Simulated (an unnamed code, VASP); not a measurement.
# Ba2Zn7F18 (P-1) in two plane-wave programs, part 2 of 3

Aim: how closely do two programs agree when they are given the same cell, functional and k mesh? Of the first pair: The structure shown is the start of the unnamed-code relaxation below; VASP solves that cell, so the two are compared at the walk's first step.

VASP 6.6.1 and the unnamed code.

So far: Starting point; the unnamed code: relaxation, PBEsol.

## Step 3: VASP: single point, PBEsol, start cell, pair 1

Level of this step: PBEsol; plane waves and PAW (Ba_sv, Zn, F) (VASP).

The same cell, functional, mesh and smearing now go to VASP, with its own data sets.

Lines of VASP's logs that name or quote its potential files are left out.

File INCAR:

```
SYSTEM = Ba2Zn7F18
PREC = Accurate
ENCUT = 520
EDIFF = 1E-06
NELM = 120
ISMEAR = -1
SIGMA = 0.01
LREAL = .FALSE.
ALGO = Normal
GGA = PS
NBANDS = 136
LORBIT = 11
LWAVE = .FALSE.
LCHARG = .FALSE.
ISIF = 2
LASPH = .TRUE.
GGA_COMPAT = .FALSE.
EFERMI = MIDGAP
KPAR = 4
```

File POSCAR:

```
Ba2Zn7F18
1.0
    7.0287540000      0.0000000000      0.0000000000
   -3.2360620000      6.5501140000      0.0000000000
   -0.3864750000     -0.8063300000      7.4500650000
Ba Zn F
2 7 18
Direct
    0.3148613334      0.6881185008      0.6315511341
    0.6851386666      0.3118814992      0.3684488659
    0.0000000000      0.0000000000      0.5000000000
    0.1917269880      0.8713333509      0.1794219245
    0.8082730120      0.1286666491      0.8205780755
    0.8207159952      0.6199014635      0.8064926950
    0.1792840048      0.3800985365      0.1935073050
    0.6090313060      0.7311218941      0.1228836258
    0.3909686940      0.2688781059      0.8771163742
    0.4796107733      0.5605484502      0.3232488576
    0.5203892267      0.4394515498      0.6767511424
    0.1107761896      0.7716855632      0.9251316599
    0.8892238104      0.2283144368      0.0748683401
    0.7163673657      0.9897757964      0.5563364883
    0.2836326342      0.0102242037      0.4436635117
    0.9212393262      0.7182309352      0.5713144785
    0.0787606737      0.2817690649      0.4286855215
    0.9069566480      0.8722542533      0.2373771236
    0.0930433520      0.1277457467      0.7626228764
    0.7015654694      0.8239286402      0.8782998538
    0.2984345306      0.1760713598      0.1217001462
    0.1019442167      0.6052137203      0.2849749633
    0.8980557833      0.3947862797      0.7150250367
    0.4988549468      0.9273456670      0.1848285887
    0.5011450532      0.0726543330      0.8151714113
    0.6799360978      0.4870460992      0.0270397641
    0.3200639022      0.5129539008      0.9729602359
```

File KPOINTS:

```
Automatic mesh
0
Gamma
5 4 4
0 0 0
```

PAW data sets: Ba_sv, Zn and F (PBE family, release 64).

Run with:

```console
$ mpirun -np 4 vasp_std
```

Numbers of over 12 decimals in the logs are rounded to 6 here.

Log:

```text
[banner, memory and clock lines left out]
running    4 mpi-ranks, on    1 nodes
 distrk:  each k-point on    1 cores,    4 groups
 distr:  one band on    1 cores,    1 groups

 POSCAR found type information on POSCAR BaZnF
 POSCAR found :  3 types and      27 ions
|                                                                             |
|               ----> ADVICE to this user running VASP <----                  |
|                                                                             |
|     You have a (more or less) 'large supercell' and for larger cells it     |
|     might be more efficient to use real-space projection operators.         |
|     Therefore, try LREAL= Auto in the INCAR file.                           |
|     Mind: For very accurate calculation, you might also keep the            |
|     reciprocal projection scheme (i.e. LREAL=.FALSE.).                      |
|                                                                             |

|                                                                             |
|               ----> ADVICE to this user running VASP <----                  |
|                                                                             |
|     You enforced a specific xc type in the INCAR file but a different       |
|     [... a line on the potential file left out ...]
|     I HOPE YOU KNOW WHAT YOU ARE DOING!                                     |
|                                                                             |

 LDA part: xc-table for (Slater+PW92), standard interpolation
 POSCAR, INCAR and KPOINTS ok, starting setup
 FFT: planning ... GRIDC
 FFT: planning ... GRID_SOFT
 FFT: planning ... GRID
 WAVECAR not read
 entering main loop
       N       E                     dE             d eps       ncg     rms          rms(c)
DAV:   1     0.357578351837E+04    0.35758E+04   -0.10680E+05 11448   0.213E+03
DAV:   2     0.557119048476E+03   -0.30187E+04   -0.28733E+04 11960   0.618E+02
DAV:   3    -0.841315202736E+02   -0.64125E+03   -0.62421E+03 12288   0.265E+02
DAV:   4    -0.132047404916E+03   -0.47916E+02   -0.47458E+02 13200   0.803E+01
DAV:   5    -0.133064597595E+03   -0.10172E+01   -0.10130E+01 14856   0.112E+01    0.268E+01
DAV:   6    -0.121951525932E+03    0.11113E+02   -0.35041E+01 15456   0.469E+01    0.166E+01
DAV:   7    -0.122454514638E+03   -0.50299E+00   -0.11853E+01 12888   0.120E+01    0.109E+01
DAV:   8    -0.122667595609E+03   -0.21308E+00   -0.58361E+00 15976   0.315E+01    0.473E+00
DAV:   9    -0.122283781504E+03    0.38381E+00   -0.12403E+00 16936   0.192E+01    0.189E+00
DAV:  10    -0.122251661910E+03    0.32120E-01   -0.78151E-01 18032   0.860E+00    0.398E-01
DAV:  11    -0.122264571603E+03   -0.12910E-01   -0.15384E-01 12504   0.174E+00    0.299E-01
DAV:  12    -0.122265630464E+03   -0.10589E-02   -0.13302E-02 13728   0.172E+00    0.256E-01
DAV:  13    -0.122264667233E+03    0.96323E-03   -0.50673E-03 18112   0.113E+00    0.625E-02
DAV:  14    -0.122265020523E+03   -0.35329E-03   -0.37725E-03 16464   0.491E-01    0.115E-01
DAV:  15    -0.122264855775E+03    0.16475E-03   -0.11864E-03 17584   0.302E-01    0.420E-02
DAV:  16    -0.122264879448E+03   -0.23673E-04   -0.75664E-04 13024   0.139E-01    0.387E-02
DAV:  17    -0.122264857914E+03    0.21534E-04   -0.88134E-05 14856   0.126E-01    0.174E-02
DAV:  18    -0.122264859986E+03   -0.20713E-05   -0.71837E-05 13048   0.343E-02    0.116E-02
DAV:  19    -0.122264857748E+03    0.22370E-05   -0.75971E-06 14688   0.348E-02    0.502E-03
DAV:  20    -0.122264858324E+03   -0.57543E-06   -0.91406E-06 15984   0.254E-02
   1 F= -.12226486E+03 E0= -.12226486E+03  d E =0.000000E+00
```

Hardware: 4 MPI ranks of AMD EPYC 7R43 (Zen 3), shared host.

From OUTCAR (step 3):

```text
ion  position               nearest neighbor table
   1  0.315  0.688  0.632-  25 2.74  11 2.80  22 2.82  14 2.82  12 2.86  16 2.89  23 2.90  10 2.91
                            15 2.91  17 2.93  20 2.94  27 2.95   6 3.61   5 3.65   7 3.67   2 4.31
   2  0.685  0.312  0.368-  24 2.74  10 2.80  23 2.82  15 2.82  13 2.86  17 2.89  22 2.90  11 2.91
                            14 2.91  16 2.93  21 2.94  26 2.95   7 3.61   4 3.65   6 3.67   1 4.31
   3  0.000  0.000  0.500-  16 2.00  17 2.00  15 2.03  14 2.03  18 2.06  19 2.06
   4  0.192  0.871  0.179-  12 1.95  22 2.00  24 2.01  18 2.07  15 2.09  21 2.10   2 3.65
   5  0.808  0.129  0.821-  13 1.95  23 2.00  25 2.01  19 2.07  14 2.09  20 2.10   1 3.65
   6  0.821  0.620  0.806-  12 1.96  16 2.00  23 2.03  26 2.05  20 2.06  11 2.07   1 3.61   2 3.67

  LATTYP: Found a triclinic cell.
 ALAT       =    12.6494144902
 B/A-ratio  =     0.5556584461
 C/A-ratio  =     1.1365034659
 COS(alpha) =     0.0118359610
 COS(beta)  =     0.4529451624
 COS(gamma) =     0.8554898733

 Subroutine GETGRP returns: Found  2 space group operations
 (whereof  2 operations were pure point group operations)

The static configuration has the point symmetry S_2 .

 Found     42 irreducible k-points:

   k-points           NKPTS =     42   k-points in BZ     NKDIM =     42   number of bands    NBANDS=    136

   dimension x,y,z NGX =    54 NGY =   54 NGZ =   56
   dimension x,y,z NGXF=   108 NGYF=  108 NGZF=  112

   ENCUT  =  520.0 eV  38.22 Ry    6.18 a.u.  13.07 13.58 13.95*2*pi/ulx,y,z

   NELECT =     230.0000    total number of electrons

 k-points in reciprocal lattice and weights: Automatic mesh
   0.00000000  0.00000000  0.00000000       0.013
   0.20000000 -0.00000000 -0.00000000       0.025
   0.40000000  0.00000000  0.00000000       0.025
   0.00000000  0.25000000  0.00000000       0.025
   0.20000000  0.25000000 -0.00000000       0.025
   0.40000000  0.25000000 -0.00000000       0.025
  -0.40000000  0.25000000 -0.00000000       0.025
  -0.20000000  0.25000000  0.00000000       0.025
   0.00000000  0.50000000  0.00000000       0.013
[...]
0.20000000  0.50000000  0.50000000       0.025
   0.40000000  0.50000000  0.50000000       0.025

 average (electrostatic) potential at core
       1 -37.1568       2 -37.1568       3 -36.0646       4 -36.1242       5 -36.1242
       6 -36.1898       7 -36.1898       8 -36.3117       9 -36.3117      10 -77.9446
      11 -77.9446      12 -77.8291      13 -77.8291      14 -77.7234      15 -77.7234
      16 -77.9090      17 -77.9090      18 -78.2657      19 -78.2657      20 -78.4583
      21 -78.4583      22 -77.8968      23 -77.8968      24 -77.8577      25 -77.8577
      26 -78.1634      27 -78.1634

 E-fermi :   1.1237

 k-point     1 :       0.0000    0.0000    0.0000
  band No.  band energies     occupation
    ...
    111      -1.1645      2.00000
    112      -1.1516      2.00000
    113      -1.0866      2.00000
    114      -0.9842      2.00000
    115      -0.9266      2.00000
    116       3.1391      0.00000
    117       5.9301      0.00000
    118       6.3991      0.00000
    119       6.4777      0.00000
    120       7.0007      0.00000
    ...

 k-point     2 :       0.2000   -0.0000   -0.0000
  band No.  band energies     occupation
    ...
    111      -1.1901      2.00000
    112      -1.1509      2.00000
    113      -1.0744      2.00000
    114      -1.0001      2.00000
    115      -0.9393      2.00000
    116       3.4492      0.00000
    117       5.9023      0.00000
    118       6.0600      0.00000
    119       6.5867      0.00000
    120       6.8847      0.00000
    ...

 k-point     3 :       0.4000    0.0000    0.0000
  band No.  band energies     occupation
    ...
    111      -1.2170      2.00000
    112      -1.1499      2.00000
    113      -1.0666      2.00000
    114      -1.0243      2.00000
    115      -0.9302      2.00000
    116       4.2154      0.00000
    117       5.1494      0.00000
    118       6.0360      0.00000
    119       6.5297      0.00000
    120       6.8817      0.00000
    ...

  Total        0.4818097      0.6102646      0.4999457     -0.0345319     -0.1926961     -0.0673813
  in kB        2.2506027      2.8506342      2.3353188     -0.1613037     -0.9001114     -0.3147476
  external PRESSURE =       2.4788519 kB  Pullay stress =       0.0000000 kB

  energy-cutoff  :      520.00
  volume of cell :      342.99
      direct lattice vectors                 reciprocal lattice vectors
     7.028754000  0.000000000  0.000000000     0.142272727  0.070289367  0.014987960
    -3.236062000  6.550114000  0.000000000     0.000000000  0.152669099  0.016523571
    -0.386475000 -0.806330000  7.450065000     0.000000000  0.000000000  0.134227017

 POSITION                                       TOTAL-FORCE (eV/Angst)
 -----------------------------------------------------------------------------------
     -0.25779      3.99802      4.70510        -0.010494      0.022169      0.001539
      3.66401      1.74577      2.74497         0.010494     -0.022169     -0.001539
     -0.19324     -0.40316      3.72503         0.000000     -0.000000      0.000000
     -1.54143      5.56266      1.33670        -0.033573      0.001459      0.012960
      4.94765      0.18112      6.11336         0.033573     -0.001459     -0.012960
      3.45088      3.41013      6.00842        -0.004618     -0.023273      0.014265
     -0.04467      2.33366      1.44164         0.004618      0.023273     -0.014265
      1.86728      4.68985      0.91549        -0.007227     -0.045564     -0.017646
      1.53893      1.05394      6.53457         0.007227      0.045564      0.017646
      1.43217      3.41101      2.40823         0.028209     -0.043347      0.076134
      1.97405      2.33277      5.04184        -0.028209      0.043347     -0.076134
     -2.07614      4.30867      6.89229         0.054585      0.018417     -0.058195
      5.48236      1.43512      0.55777        -0.054585     -0.018417      0.058195
      1.61718      6.03455      4.14474        -0.075604     -0.004534     -0.008212
      1.78903     -0.29077      3.30532         0.075604      0.004534      0.008212
      3.93013      4.24383      4.25633         0.056471     -0.077783     -0.041030
     -0.52391      1.49996      3.19373        -0.056471      0.077783      0.041030
      3.46037      5.52196      1.76848         0.023541      0.022391      0.004900
     -0.05415      0.22182      5.68159        -0.023541     -0.022391     -0.004900
      1.92541      4.68863      6.54339        -0.045667      0.001464     -0.046861
      1.48081      1.05516      0.90667         0.045667     -0.001464      0.046861
     -1.35210      3.73444      2.12308        -0.026814     -0.056206      0.072714
      4.75832      2.00935      5.32698         0.026814      0.056206     -0.072714
      0.43395      5.92519      1.37698         0.009348      0.089104      0.033588
      2.97227     -0.18140      6.07308        -0.009348     -0.089104     -0.033588
      3.19254      3.16840      0.20145         0.004513     -0.017593      0.059545
      0.21367      2.57538      7.24862        -0.004513      0.017593     -0.059545
 -----------------------------------------------------------------------------------
    total drift:                                0.000004     -0.000002      0.000000

  FREE ENERGIE OF THE ION-ELECTRON SYSTEM (eV)
  ---------------------------------------------------
  free  energy   TOTEN  =      -122.2648583239 eV

  energy  without entropy=     -122.2648583239  energy(sigma->0) =     -122.26485832

 total charge
# of ion       s       p       d       tot
------------------------------------------
    1        1.984   5.628   0.167   7.779
    2        1.984   5.628   0.167   7.779
    3        0.352   0.380   9.954  10.686
    4        0.349   0.377   9.950  10.676
    5        0.349   0.377   9.950  10.676
    6        0.359   0.390   9.957  10.705
    7        0.359   0.390   9.957  10.705
    8        0.352   0.378   9.948  10.678
    9        0.352   0.378   9.948  10.678
   10        1.734   4.341   0.000   6.076
   11        1.734   4.341   0.000   6.076
   12        1.732   4.350   0.000   6.082
   13        1.732   4.350   0.000   6.082
   14        1.734   4.339   0.000   6.073
   15        1.734   4.339   0.000   6.073
   16        1.733   4.350   0.000   6.083
   17        1.733   4.350   0.000   6.083
   18        1.733   4.347   0.000   6.080
   19        1.733   4.347   0.000   6.080
   20        1.735   4.345   0.000   6.080
   21        1.735   4.345   0.000   6.080
   22        1.734   4.350   0.000   6.083
   23        1.734   4.350   0.000   6.083
   24        1.732   4.351   0.000   6.083
   25        1.732   4.351   0.000   6.083
   26        1.736   4.334   0.000   6.070
   27        1.736   4.334   0.000   6.070
--------------------------------------------------
tot         37.647  92.139  69.998 199.784

[... 3 further parts left out ...]
```

Harder data sets than Ba_sv exist (the GW ones), and pressures, volumes and forces can shift noticeably with them. The PAW data sets were made with PBE, which is usual practice but a small mismatch for other functionals.

## Step 4: Differences

Known differences besides the potentials themselves: the cutoff is 420 eV in the unnamed code and 520 eV in VASP; the unnamed code makes its cores anew for this functional, VASP keeps those of its PBE data sets. Total energies have different zeros and are not compared.

Forces on 9 of the 27 atoms, those with the largest forces and the largest differences (eV/Å; atoms numbered as in POSCAR):

```tsv
atom	unnamed code x, y, z	VASP x, y, z
F10	0.024, -0.043, 0.036	0.028, -0.043, 0.076
F11	-0.024, 0.043, -0.036	-0.028, 0.043, -0.076
F13	-0.024, 0.001, 0.040	-0.055, -0.018, 0.058
F16	0.055, -0.070, -0.009	0.056, -0.078, -0.041
F17	-0.055, 0.070, 0.009	-0.056, 0.078, 0.041
F22	-0.003, -0.052, 0.068	-0.027, -0.056, 0.073
F23	0.003, 0.052, -0.068	0.027, 0.056, -0.073
F24	0.009, 0.073, 0.038	0.009, 0.089, 0.034
F25	-0.009, -0.073, -0.038	-0.009, -0.089, -0.034
```

The forces differ by 16 meV/Å r.m.s., which is 38.9 % of the r.m.s. force of 0.040 eV/Å (both taken over all components).

## Step 5: unnamed code: relaxation, PBEsol

This run makes the geometry at which the two programs are then compared. The cell compared in this pair holds 340.55 Å³, against 342.99 Å³ for the pair before.

The structure compared here is the end of the unnamed-code relaxation.

This is the run of step 2 again, met here at its other cell.

[end of part 2 of 3]

[Lines on the potential files, build, host, timing and source positions are cut from VASP's logs without a mark.]

[Logs are printed without paths, hosts, clocks, repeated set-up lines and the standing remarks that a program may print on its own settings, such as how far it seeks lower states.]

[Hosts, paths, dates, database ids (printed as entryN), source tags and the programs' standing remarks are cut or masked in the printed files.]

[VASP runs that did not converge can be left out without a line of their own.]
